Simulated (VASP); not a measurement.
# ScTc3 (Fm-3m) in VASP: settings compared

Aim: see how the results for ScTc3 move with the level of theory and the settings. Levels: PBEsol+D3(BJ), LDA. Tasks: single point.

Everything below comes from runs of VASP 6.6.1. Logs are shortened: lines on timing, memory, paths and dates and some standing lists are left out, and cuts for length are marked.

### Step 1. The cell of the first run

Symmetry: Fm-3m, No. 225, cubic system. Conventional cell: a = 6.140 Å, b = 6.140 Å, c = 6.140 Å, α = 90.00°, β = 90.00°, γ = 90.00°. Within 3.5 Å of Sc (site symmetry m-3m) lie 14 Tc at 2.66 to 3.07 Å. Tc (site symmetry -43m) has 4 Sc at 2.66 Å and 10 Tc at 2.66 to 3.07 Å within 3.5 Å. Within 3.5 Å of Tc (site symmetry m-3m) lie 8 Tc at 2.66 Å and 6 Sc at 3.07 Å.

### Step 2. Single point, PBEsol+D3(BJ)

Input file INCAR:

```
SYSTEM = ScTc3
  ALGO = Normal
  EDIFF = 1E-7
  ENCUT = 520
  GGA = PS
  ISIF = 2
  ISMEAR = -1
  IVDW = 12
  LASPH = .True.
  LCHARG = .False.
  LREAL = .False.
  LWAVE = .False.
  NBANDS = 33
  NELM = 100
  PREC = Accurate
  SIGMA = 0.05
```

Input file KPOINTS:

```
k-points
0
Gamma
  6 6 6
  0 0 0
```

Input file POSCAR:

```
ScTc3
1.0
    0.0000000000      3.0698813116      3.0698813116
    3.0698813116      0.0000000000      3.0698813116
    3.0698813116      3.0698813116      0.0000000000
Sc Tc
1 3
Direct
    0.0000000000      0.0000000000      0.0000000000
    0.2500000000      0.2500000000      0.2500000000
    0.7500000000      0.7500000000      0.7500000000
    0.5000000000      0.5000000000      0.5000000000
```

Potentials or basis: VASP PAW PBE potentials, release 64 (Sc_sv, Tc_pv).

Run with:

```sh
> cat potpaw_PBE.64/Sc_sv/POTCAR potpaw_PBE.64/Tc_pv/POTCAR > POTCAR
> mpirun -np 1 vasp_std > vasp.out
```

OUTCAR:

```text
SYSTEM = ScTc3
   EDIFF = 1E-7
   ENCUT = 520
   GGA = PS
   ISIF = 2
   ISMEAR = -1
   IVDW = 12
   LASPH = .True.
   LREAL = .False.
   NELM = 100
   PREC = Accurate
 IVDW          = 12

 ion  position               nearest neighbor table
   1  0.000  0.000  0.000-   2 2.66   3 2.66   3 2.66   3 2.66   3 2.66   2 2.66   2 2.66   2 2.66
                             4 3.07   4 3.07   4 3.07   4 3.07   4 3.07   4 3.07
   2  0.250  0.250  0.250-   1 2.66   4 2.66   1 2.66   1 2.66   1 2.66   4 2.66   4 2.66   4 2.66
                             3 3.07   3 3.07   3 3.07   3 3.07   3 3.07   3 3.07
   3  0.750  0.750  0.750-   1 2.66   4 2.66   4 2.66   4 2.66   4 2.66   1 2.66   1 2.66   1 2.66
                             2 3.07   2 3.07   2 3.07   2 3.07   2 3.07   2 3.07
   4  0.500  0.500  0.500-   2 2.66   3 2.66   2 2.66   2 2.66   2 2.66   3 2.66   3 2.66   3 2.66
                             1 3.07   1 3.07   1 3.07   1 3.07   1 3.07   1 3.07

  LATTYP: Found a face centered cubic cell.
 ALAT       =     6.1397626232

  Lattice vectors:

 A1 = (   0.0000000000,   3.0698813116,   3.0698813116)
 A2 = (   3.0698813116,   0.0000000000,   3.0698813116)
 A3 = (   3.0698813116,   3.0698813116,   0.0000000000)

Analysis of symmetry for initial positions (statically):
=====================================================================
 Subroutine PRICEL returns:
 Original cell was already a primitive cell.

 Routine SETGRP: Setting up the symmetry group for a
 face centered cubic supercell.

 Subroutine GETGRP returns: Found 48 space group operations
 (whereof 48 operations were pure point group operations)
 out of a pool of 48 trial point group operations.

The static configuration has the point symmetry O_h .

Analysis of symmetry for dynamics (positions and initial velocities):
=====================================================================
 Subroutine PRICEL returns:
 Original cell was already a primitive cell.

 Routine SETGRP: Setting up the symmetry group for a
 face centered cubic supercell.

 Subroutine GETGRP returns: Found 48 space group operations
 (whereof 48 operations were pure point group operations)
 out of a pool of 48 trial point group operations.

The dynamic configuration has the point symmetry O_h .

 Subroutine INISYM returns: Found 48 space group operations
 (whereof 48 operations are pure point group operations),
 and found     1 'primitive' translations

----------------------------------------------------------------------------------------

                                     Primitive cell
[... 86 lines left out ...]
   EDIFF  = 0.1E-06   stopping-criterion for ELM
   LREAL  =      F    real-space projection
   EDIFFG = 0.1E-05   stopping-criterion for IOM
   NSW    =      0    number of steps for IOM
   IBRION =     -1    ionic relax: 0-MD 1-quasi-New 2-CG
   NFREE  =      0    steps in history (QN), initial steepest desc. (CG)
   ISIF   =      2    stress and relaxation
   ISYM   =      2    0-nonsym 1-usesym 2-fastsym
   POTIM  = 0.5000    time-step for ionic-motion
   TEBEG  =    0.0;   TEEND  =   0.0 temperature during run
   PSTRESS=    0.0 pullay stress
   NELECT =      50.0000    total number of electrons
   NUPDOWN=      -1.0000    fix difference up-down
   EMIN   =  10.00;   EMAX   =-10.00  energy-range for DOS
   EFERMI =   0.00;   METHOD = LEGACY
   ISMEAR =    -1;   SIGMA  =   0.05  broadening in eV -4-tet -1-fermi 0-gaus
   EFERMI_NEDOS =   21; number of points for ismear=-14 and -15
   IALGO  =     38    algorithm
   IMIX   =      4    mixing-type and parameters
     AMIX     =   0.40;   BMIX     =  1.00
     AMIX_MAG =   1.60;   BMIX_MAG =  1.00
  volume/ion in A,a.u.               =      14.47        97.62
  Fermi-wavevector in a.u.,A,eV,Ry     =   1.559313  2.946674 33.081974  2.431456
  Thomas-Fermi vector in A             =   2.662689
   LORBIT       =      0    0 simple, 1 ext, 2 COOP (PROOUT), +10 PAW based schemes
   GGA     = PS    functional components
   LHFCALC =     F    Hartree Fock is set to
   AEXX    =    0.0000 exact exchange contribution
   IVDW    =    12    specifies the selected vdW correction
   LEPSILON=     F    determine dielectric tensor
   LRPA    =     F    only Hartree local field effects (RPA)
 non-spin polarized calculation
  energy-cutoff  :      520.00
  volume of cell :       57.86
 maximum number of plane-waves:      1588
   NGX = 17   NGY = 17   NGZ = 17

 number of electron      49.9999983 magnetization

 Free energy of the ion-electron system (eV)
  ---------------------------------------------------
  ext. energy  EPLUGINS =         0.00000000
  ---------------------------------------------------
  free energy    TOTEN  =       -40.73414614 eV

  energy without entropy =      -40.70578659  energy(sigma->0) =      -40.71996636

 E-fermi :  11.4810     XC(G=0): -13.5160

 val. band max:       11.4532548422   @ k =   0.5000   0.3333   0.0000
 cond. band min:      11.4887975322   @ k =   0.5000   0.3333   0.1667
 fundamental gap:      0.0355426899
 Fermi energy:        11.4809977120

 k-point     1 :       0.0000    0.0000    0.0000
  band No.  band energies     occupation
      1     -36.6090      2.00000
      2     -28.1950      2.00000
      3     -28.1950      2.00000
      4     -28.1950      2.00000
      5     -27.4999      2.00000
      6     -27.4999      2.00000
[... 565 lines left out ...]
     32      14.4287      0.00000
     33      15.1902      0.00000

------------------------ aborting loop because EDIFF is reached ----------------------------------------

 Edisp (eV)   -2.49880

 E8    (eV) :    -1.7365

  FORCE on cell =-STRESS in cart. coord.  units (eV):
  Direction    XX          YY          ZZ          XY          YZ          ZX
  --------------------------------------------------------------------------------------
  -------------------------------------------------------------------------------------
  Total      -0.04352    -0.04352    -0.04352    -0.00000    -0.00000     0.00000
  in kB      -1.20510    -1.20510    -1.20510    -0.00000    -0.00000     0.00000
  external pressure =       -1.21 kB  Pullay stress =        0.00 kB

 VOLUME and BASIS-vectors are now :
 -----------------------------------------------------------------------------
  energy-cutoff  :      520.00
  volume of cell :       57.86
      direct lattice vectors                 reciprocal lattice vectors
     0.000000000  3.069881312  3.069881312    -0.162872746  0.162872746  0.162872746
     3.069881312  0.000000000  3.069881312     0.162872746 -0.162872746  0.162872746
     3.069881312  3.069881312  0.000000000     0.162872746  0.162872746 -0.162872746

 POSITION                                       TOTAL-FORCE (eV/Angst)
 -----------------------------------------------------------------------------------
      0.00000      0.00000      0.00000        -0.000000     -0.000000     -0.000000
      1.53494      1.53494      1.53494         0.000000      0.000000      0.000000
      4.60482      4.60482      4.60482        -0.000000     -0.000000     -0.000000
      3.06988      3.06988      3.06988        -0.000000     -0.000000     -0.000000
 -----------------------------------------------------------------------------------
    total drift:                                0.000000     -0.000000      0.000000

  FREE ENERGIE OF THE ION-ELECTRON SYSTEM (eV)
  ---------------------------------------------------
  free  energy   TOTEN  =       -43.2329468851 eV

  energy  without entropy=      -43.2045873312  energy(sigma->0) =      -43.21876711
```

OSZICAR:

```text
N       E                     dE             d eps       ncg     rms          rms(c)
DAV:   1     0.727211321198E+03    0.72721E+03   -0.26601E+04  1072   0.168E+03
DAV:   2     0.136619120666E+01   -0.72585E+03   -0.71021E+03  1056   0.545E+02
DAV:   3    -0.422218951550E+02   -0.43588E+02   -0.40924E+02  1465   0.143E+02
DAV:   4    -0.439581673584E+02   -0.17363E+01   -0.16991E+01  1496   0.336E+01
DAV:   5    -0.439817676583E+02   -0.23600E-01   -0.23554E-01  1359   0.313E+00    0.333E+01
DAV:   6    -0.417490785633E+02    0.22327E+01   -0.92982E+00  1145   0.273E+01    0.123E+01
DAV:   7    -0.418856445081E+02   -0.13657E+00   -0.78604E+00  1411   0.237E+01    0.996E+00
DAV:   8    -0.407624983359E+02    0.11231E+01   -0.20666E+00  1306   0.131E+01    0.249E+00
DAV:   9    -0.407404437244E+02    0.22055E-01   -0.18876E-01  1500   0.346E+00    0.938E-01
DAV:  10    -0.407344536928E+02    0.59900E-02   -0.11216E-02  1291   0.789E-01    0.303E-01
DAV:  11    -0.407341657042E+02    0.28799E-03   -0.12657E-03  1341   0.280E-01    0.583E-02
DAV:  12    -0.407341475143E+02    0.18190E-04   -0.84764E-05  1409   0.788E-02    0.117E-02
DAV:  13    -0.407341465529E+02    0.96136E-06   -0.50541E-06  1566   0.198E-02    0.505E-03
DAV:  14    -0.407341461725E+02    0.38042E-06   -0.50391E-07  1209   0.615E-03    0.143E-03
DAV:  15    -0.407341461398E+02    0.32654E-07   -0.40275E-08   703   0.237E-03
   1 F= -.43232947E+02 E0= -.43218767E+02  d E =-.283596E-01
```

Wall time 28 s (1 thread of Intel Xeon Platinum 8488C (Sapphire Rapids), shared host); peak memory 0.19 GiB.

Results:

```yaml
Free_energy: -43.2329 eV
Pressure: -0.1 GPa
Band_gap_on_the_k_mesh: zero (bands 25 and 26 overlap by 0.17 eV)
Dispersion_energy_per_atom: -0.625 eV
```

Caveat: the PAW data sets were made with another functional, which shifts forces and pressure a little.

### Step 3. Single point, LDA

This run uses another cell than the first one, of 14.55 Å³/atom.

Input file INCAR:

```
SYSTEM = ScTc3
  ALGO = Normal
  EDIFF = 1E-6
  ENCUT = 520
  GGA = CA
  ISIF = 2
  ISMEAR = -1
  LASPH = .True.
  LCHARG = .True.
  LELF = .True.
  LREAL = .False.
  LVHAR = .True.
  LWAVE = .False.
  NBANDS = 33
  NELM = 80
  PREC = Accurate
  SIGMA = 0.05
```

KPOINTS is that of step 2.

Input file POSCAR:

```
ScTc3
1.0
    0.0000000000      3.0757423137      3.0757423137
    3.0757423137      0.0000000000      3.0757423137
    3.0757423137      3.0757423137      0.0000000000
Sc Tc
1 3
Direct
    0.0000000000      0.0000000000      0.0000000000
    0.2500000000      0.2500000000      0.2500000000
    0.7500000000      0.7500000000      0.7500000000
    0.5000000000      0.5000000000      0.5000000000
```

Potentials or basis: VASP PAW LDA potentials, release 64 (Sc_sv, Tc_pv).

Run with:

```sh
> cat potpaw_LDA.64/Sc_sv/POTCAR potpaw_LDA.64/Tc_pv/POTCAR > POTCAR
> mpirun -np 1 vasp_std > vasp.out
```

It took 21 s on 1 thread of Intel Xeon Platinum 8488C (Sapphire Rapids), shared host; peak memory 0.16 GiB.

It converged, with:

* Free energy: -42.3993 eV
* Pressure: 0.5 GPa
* Band gap on the k mesh: zero (bands 25 and 26 overlap by 0.16 eV)

Levels at points of the mesh, in eV from the Fermi level:
```
           k point  band 23  band 24  band 25  band 26  band 27  band 28
(0.00, 0.00, 0.00)    -0.68    -0.68    -0.68     0.68     0.68     1.49
(0.50, 0.00, 0.00)    -2.20    -2.20    -2.12     0.59     0.59     1.35
(0.50, 0.50, 0.00)    -1.21     0.15     0.16     0.16     0.36     1.38
```

The gap in the log of VASP goes by the Fermi energy; the results here count the filled bands.